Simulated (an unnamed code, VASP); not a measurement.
# SiO2 (P3_121) in two plane-wave programs, part 2 of 2

Aim: how closely do two programs agree when they are given the same cell, functional and k mesh? The cell is taken from a series of runs on this material, whose earlier steps may have relaxed, scaled, displaced or heated it; both programs get it as it stands.

VASP 6.6.1 and the unnamed code.

So far. Step 2 (VASP: single point, PBE0 form with 20 % exact exchange): The run ends at a pressure of -1.79 GPa, with forces up to 0.20 eV/Å.

**3. The unnamed code: single point, PBE0 form with 20 % exact exchange**

Level of this step: the unnamed code beside VASP: Kohn-Sham DFT, plane waves, PBE0 form with 20 % exact exchange (unnamed code).

The unnamed code runs on its PAW soft_1 files.

The same cell, functional and mesh now go to the unnamed code.

File input.yaml:

```yaml
crystal:
  lattice:
    - [4.94841373, 0.0, 0.0]
    - [-2.47420687, 4.285452, 0.0]
    - [0.0, 0.0, 10.88264334]
  atoms:
    - { symbol: Si, position: [0.529715, 0.529715, 0.0] }
    - { symbol: Si, position: [0.0, 0.470285, 0.3333333333333] }
    - { symbol: Si, position: [0.470285, 5.169878828456e-26, 0.1666666666667] }
    - { symbol: O, position: [0.267082, 0.412487, 0.3926943333333] }
    - { symbol: O, position: [0.587513, 0.854595, 0.059361] }
    - { symbol: O, position: [0.145405, 0.732918, 0.2260276666667] }
    - { symbol: O, position: [0.412487, 0.267082, 0.1073056666667] }
    - { symbol: O, position: [0.732918, 0.145405, 0.2739723333333] }
    - { symbol: O, position: [0.854595, 0.587513, 0.440639] }
    - { symbol: Si, position: [0.529715, 0.529715, 0.5] }
    - { symbol: Si, position: [0.0, 0.470285, 0.8333333333333] }
    - { symbol: Si, position: [0.470285, 5.169878828456e-26, 0.6666666666667] }
    - { symbol: O, position: [0.267082, 0.412487, 0.8926943333333] }
    - { symbol: O, position: [0.587513, 0.854595, 0.559361] }
    - { symbol: O, position: [0.145405, 0.732918, 0.7260276666667] }
    - { symbol: O, position: [0.412487, 0.267082, 0.6073056666667] }
    - { symbol: O, position: [0.732918, 0.145405, 0.7739723333333] }
    - { symbol: O, position: [0.854595, 0.587513, 0.940639] }
basis:
  ecutwfc: 420.0
  ecutrho_ratio: 4
  xc_grid: 2
  fft_grid_basis: typed
  precision: f64
kpoints:
  mp_grid: { grid: [2, 2, 1] }
  band_path: { path: [VBM, CBM], npoints: 1 }
hamiltonian:
  xc: { preset: pbe0, exx: 0.2 }
  pseudopotentials:
    kind: paw
    paw: { folder: soft_1, O: "soft_1/O.paw", Si: "soft_1/Si.paw" }
scf:
  max_iter: 80
  occupations: { method: fixed }
output:
  forces: true
checkpoint:
  write: "../host.a20.run"
  compress: false
  write_wavefunctions: true
  write_every: 100000
```

On the command line:

```
$ dft run input.yaml --threads 32 --pin off --max-ram 84787MiB --backend cuda --events-out ev --progress --plain --runs-dir out --max-vram 78GiB
```

Numbers of over 12 decimals in the logs are rounded to 6 here.

Output:

```text
Engine: dft, aarch64-unknown-linux-gnu
Pseudopotentials: kind: paw
Pseudopotential: Si, paw, valence charge 4, recommended cutoff 420 eV (normal), soft_1/Si.paw
Pseudopotential: O, paw, valence charge 6, recommended cutoff 420 eV (normal), soft_1/O.paw
Functional definition: unnamed
  parameter a_1 = 0.2
  exchange = (1 - a_1)*pbe_x + a_1*exact_x
  correlation = pbe_c
davidson cushion auto → on  (no smearing: the cushion is to keep the highest requested band from converging to the state above it; pin scf.eigensolver.cushion to override)
[...]
Crystal: 18 atoms, lattice volume = 230.779 Å³
Basis set: ecut = 420 eV, 4483 PW (Γ), exchange–correlation on 72×72×150 points (8 copies of the dense FFT grid, shifted against one another)
Bands: 66, of which v1, the nominal top of the filled ones, is band 48 counted from 1 (47 counted from 0)
Symmetry: 12 space group operations
Space group: P3121 (ITA 152), of the structure as read, at distance tolerance 6.1e-5 Å
k-points: 2 of 4
Non-local potential: Si, projectors of the file, l = 0: 2, l = 1: 2, l = 2: 1
Non-local potential: O, projectors of the file, l = 0: 2, l = 1: 2, l = 2: 1
PAW form: soft (Blöchl's): semilocal exchange-correlation on the pseudo side does not see the compensation charge
PAW frozen core: Si, regenerated for the run's functional, and the local potential with it (the file was generated under x = pbe(κ = 0.804, μ = 0.219515), c = pbe(β = 0.066725))
PAW frozen core: O, regenerated for the run's functional, and the local potential with it (the file was generated under x = pbe(κ = 0.804, μ = 0.219515), c = pbe(β = 0.066725))
PAW one-centre angular grid: Si, 110 points (default); XC on 64 Gauss nodes
PAW one-centre angular grid: O, 110 points (default); XC on 64 Gauss nodes
Initial density: superposition of atomic densities (chi_scale 0.1, normalization cell, long waves kept (reshape's long-wave potential 0.01 eV rms))
Initial wavefunctions: pseudopotential atomic-orbital guess
[...]
Functional: x = pbe(κ = 0.804, μ = 0.219515), c = pbe(β = 0.066725), warm-up for x = 0.8 pbe(κ = 0.804, μ = 0.219515) + 0.2 exact, c = pbe(β = 0.066725)
SCF iter   1: F=—  HF=-10654.178538 eV  |Δ(HF+E_count)|=         —  Δρ=1.32e-1  dr2=3.61e1  Hψ=488
preconditioner: auto → none  [insulator: Δε(μ)=7.228 eV  Ē_g=18.021 eV  n_scr=50 (ndim 8)  ℏωp=23.9 eV  f_vac=0.005]
SCF iter   2: F=—  HF=-10645.505377 eV  |Δ(HF+E_count)|=    8.67e0  Δρ=6.83e-2  dr2=4.57e0  Hψ=382
[...]
SCF iter   5: F=-10644.475418 eV  HF=-10644.475846 eV  |Δ(HF+E_count)|=   5.62e-4  Δρ=6.90e-4  dr2=9.87e-4  Hψ=429
SCF 1 stopped early in 5 iterations: F = -10644.475418 eV  dr2 = 9.87e-4
  greatest PAW one-centre occupation: 0.860 electrons in one spin orbital (limit 2), on the O atom at site 17 (counted from 0), in its partial waves of l = 0
[...]
Exchange kernel: α = 0.2000, full range, Wigner–Seitz truncation, v(0) = 3255.5783 eV·Å³, q-mesh 2×2×1, nearest image of the exchange supercell L = 9.90 Å, pair-density grid 24×24×54, without the augmentation charges, whose exchange is taken in its separable form by FFT convolution over the k-point mesh (sized by the pseudopotential files, 30×30×75 at the most), smooth part of the exact exchange by density-matrix con
Frozen-core exchange: fock
SCF iter   1: F=—  HF=-10647.733040 eV  |Δ(HF+E_count)|=         —  Δρ=5.57e-3  dr2=6.33e-2  Hψ=655
preconditioner: auto → none  [insulator: Δε(μ)=7.967 eV  Ē_g=19.484 eV  n_scr=50 (ndim 8)  ℏωp=23.9 eV  f_vac=0.115]
SCF iter   2: F=—  HF=-10647.711932 eV  |Δ(HF+E_count)|=   2.11e-2  Δρ=1.49e-3  dr2=5.65e-3  Hψ=424
[...]
SCF iter   5: F=-10647.729962 eV  HF=-10647.729965 eV  |Δ(HF+E_count)|=   2.01e-4  Δρ=4.82e-5  dr2=5.32e-6  Hψ=594
SCF 2 stopped early in 5 iterations: F = -10647.729962 eV  dr2 = 5.32e-6
  Residual-converged pass: ⟨swp⟩=3.5  Hψ=353  notcnv=0  max |occ|·‖R‖ = 6.0e-6 eV (tolerance 6.7e-6 eV)  dr2=5.35e-6  dr2_onsite=1.27e-7  max |Δocc| = 0.0e0
  greatest PAW one-centre occupation: 0.863 electrons in one spin orbital (limit 2), on the O atom at site 17 (counted from 0), in its partial waves of l = 0
hybrid outer 1: dexx = +2.218e-2 eV, tail = 4.06e-5 eV
[...]
Exchange kernel: α = 0.2000, full range, Wigner–Seitz truncation, v(0) = 3255.5783 eV·Å³, q-mesh 2×2×1, nearest image of the exchange supercell L = 9.90 Å, pair-density grid 24×24×54, without the augmentation charges, whose exchange is taken in its separable form by FFT convolution over the k-point mesh (sized by the pseudopotential files, 30×30×75 at the most), smooth part of the exact exchange by density-matrix con
Frozen-core exchange: fock
SCF iter   1: F=—  HF=-10647.730253 eV  |Δ(HF+E_count)|=         —  Δρ=2.72e-5  dr2=4.43e-7  Hψ=306
[...]
SCF iter   2: F=—  HF=-10647.730254 eV  |Δ(HF+E_count)|=   1.24e-6  Δρ=1.16e-5  dr2=1.61e-7  Hψ=568
SCF iter   3: F=—  HF=-10647.730254 eV  |Δ(HF+E_count)|=   2.55e-8  Δρ=4.03e-6  dr2=1.89e-8  Hψ=340
SCF iter   4: F=-10647.730254 eV  HF=-10647.730254 eV  |Δ(HF+E_count)|=   8.39e-8  Δρ=2.23e-6  dr2=3.53e-9  Hψ=494
SCF 3 converged in 4 iterations: F = -10647.730254 eV  dr2 = 3.53e-9
  Residual-converged pass: ⟨swp⟩=3.0  Hψ=275  notcnv=0  max |occ|·‖R‖ = 1.3e-6 eV (tolerance 1.3e-6 eV)  dr2=3.54e-9  dr2_onsite=4.55e-10  max |Δocc| = 0.0e0
[...]
hybrid outer 2: dexx = +3.313e-7 eV, tail = 1.36e-8 eV, Δε = 2.27e-3 eV (about 5.71e-5 eV left of the loop's levels), ΔF = 1.47e-3 eV/Å (tail 1.56e-4)
[...]
NSCF: frozen V_eff on 34 k-points
[...]
NSCF: frozen V_eff on 34 k-points
[...]
NSCF: frozen V_eff on 34 k-points
[...]
NSCF: frozen V_eff on 34 k-points
[...]
NSCF: frozen V_eff on 34 k-points
[...]
NSCF: frozen V_eff on 6 k-points
[...]
NSCF: frozen V_eff on 9 k-points
[...]
NSCF: frozen V_eff on 8 k-points
[...]
NSCF: frozen V_eff on 4 k-points
[...]
NSCF: frozen V_eff on 4 k-points
[...]
NSCF: frozen V_eff on 2 k-points
hybrid SCF converged: 2 outer / 9 inner (+5 warm-up), last move |dexx| = 3.31e-7 eV, tail = 1.36e-8 eV
Stability not checked: this state was not tested for a lower state beside it, because the functional holds exact exchange (a hybrid, or Hartree-Fock), whose exchange loop this test does not read (fock_operator; see scf.lower_state_search)
Free energy (F): -10647.730254 eV
Frozen-core exchange: fock
Harris-Foulkes:  -10647.730254 eV  (|F-HF|=2.14e-9)
Internal energy: -10647.730254 eV  (E = F + TS)
E sigma→0 (E₀):  -10647.730254 eV
Fermi energy:    0.904858 eV
--- Per-component energies (eV) ---
  E_band       = -596.410091
  E_kinetic    = 2341.653528
  E_local      = -5890.905392  (includes V_loc(G=0)·N_el)
  E_nonlocal   = 746.676320
  E_hartree    = 2162.843629
  E_xc         = -987.039783
  E_vxc        = -1141.330615  (∫ρ·V_xc dr)
  E_exx        = -252.681871  (= α·E_x^exact, valence–valence)
  E_paw        = -5006.236351  (= ΣΔE_a)
  E_vpaw       = -472.834791  (= ΣTr[D̂ρ^β])
  E_aug_tail   = 0.009957  (compensation charges beyond the density's cutoff)
  E_ewald      = -3761.534787
  E_core_change = -0.515505  (= ΣΔE_core)
  E_smearing   = -0.000000  (= −TS)
  E_closure    = 0.000001  (closes the sum)
  Σ components = -10647.730254   (vs F -10647.730254, Δ=0.00e0)
--- Forces (eV/Å), atoms counted from 1 ---
  atom   1  Si     0.00762218     0.01320200     0.00000000
  atom   2  Si     0.00762218    -0.01320200    -0.00000000
  atom   3  Si    -0.01524435    -0.00000000     0.00000000
  atom   4  O     -0.07562938     0.13803077     0.09647533
  atom   5  O     -0.08172346    -0.13451235     0.09647533
  atom   6  O      0.15735284    -0.00351842     0.09647533
  [... 12 more lines of this table ...]
  max |Σ_I F_I| component: 8.33e-17 eV/Å
--- Band table (eV) ---
  k-point 0: bands = ["-19.6171", "-19.1421", "-19.1421", "-18.0659", "-18.0659", "-17.4298", "-17.4115", "-17.4110", "-17.4110", "-17.3975", "-17.3975", "-17.3794", "-8.6849", "-7.5455", "-7.5455", "
  k-point 1: bands = ["-19.1170", "-19.0513", "-18.6353", "-18.6020", "-18.1390", "-18.0225", "-17.5012", "-17.4785", "-17.4437", "-17.4363", "-17.4233", "-17.4174", "-7.7050", "-7.5369", "-6.6463", "
  guard bands above this table: 6 of the run's 66 bands. The solve was not asked for them (output.publish_guard_bands: true or output.eigenvalues: true publishes all)
```

The job ended after 49 s (1 × NVIDIA GB200 (shared by up to 2 runs) with 32 threads of Arm Neoverse V2, shared host; peak memory 1.4 GiB).

Reading the cycles: dr2 is the Hartree energy of the density residual (eV), the measure of convergence; HF is the Harris–Foulkes estimate of the energy, which meets the free energy F at convergence.

**4. Side by side**

Known differences besides the potentials themselves: exact exchange at q = 0 is treated differently, which shows on coarse meshes; VASP keeps PBE cores, the unnamed code makes them for the functional; fixed occupations in the unnamed code, narrow Gaussian smearing in VASP; the cutoff is 420 eV in the unnamed code and 520 eV in VASP; VASP takes a coarser grid for exact exchange (PRECFOCK = Fast). Total energies have different zeros and are not compared.

Compared:

```
              quantity  unnamed  VASP  difference
gap on the k mesh (eV)   7.962  7.989      -0.027
```

Forces on 9 of the 18 atoms, those with the largest forces and the largest differences (eV/Å; atoms numbered as in POSCAR):

```
atom         unnamed x, y, z            VASP x, y, z
 Si3    -0.015, 0.000, 0.000  -0.033, -0.001, -0.001
 Si6    -0.015, 0.000, 0.000  -0.033, -0.001, -0.001
  O8   -0.082, -0.135, 0.096   -0.091, -0.144, 0.104
 O10    0.157, 0.004, -0.096    0.169, 0.010, -0.106
 O12  -0.076, -0.138, -0.096  -0.078, -0.151, -0.104
 O13    -0.076, 0.138, 0.096    -0.076, 0.151, 0.106
 O14   -0.082, -0.135, 0.096   -0.091, -0.144, 0.104
 O16    0.157, 0.004, -0.096    0.169, 0.010, -0.106
 O18  -0.076, -0.138, -0.096  -0.078, -0.151, -0.104
```

The forces differ by 9.0 meV/Å r.m.s., which is 9.5 % of the r.m.s. force of 0.095 eV/Å (both taken over all components). A gap on the mesh is an upper bound, since the band edges may lie between its points.

**5. What came out**

* r.m.s. force difference (single point, PBE0 form with 20 % exact exchange): 9 meV/Å

In words: The r.m.s. force difference is 9 meV/Å (single point, PBE0 form with 20 % exact exchange), within the 12 meV/Å picked in this series as the mark of a large difference. How closely two codes agree says nothing of how well the functional describes the real material.

[Lines on the potential files, build, host, timing and source positions are cut from VASP's logs without a mark.]

[Logs are printed without paths, hosts, clocks, repeated set-up lines and the standing remarks that a program may print on its own settings, such as how far it seeks lower states.]

[Hosts, paths, dates, database ids (printed as entryN), source tags and the programs' standing remarks are cut or masked in the printed files.]

[VASP runs that did not converge can be left out without a line of their own.]
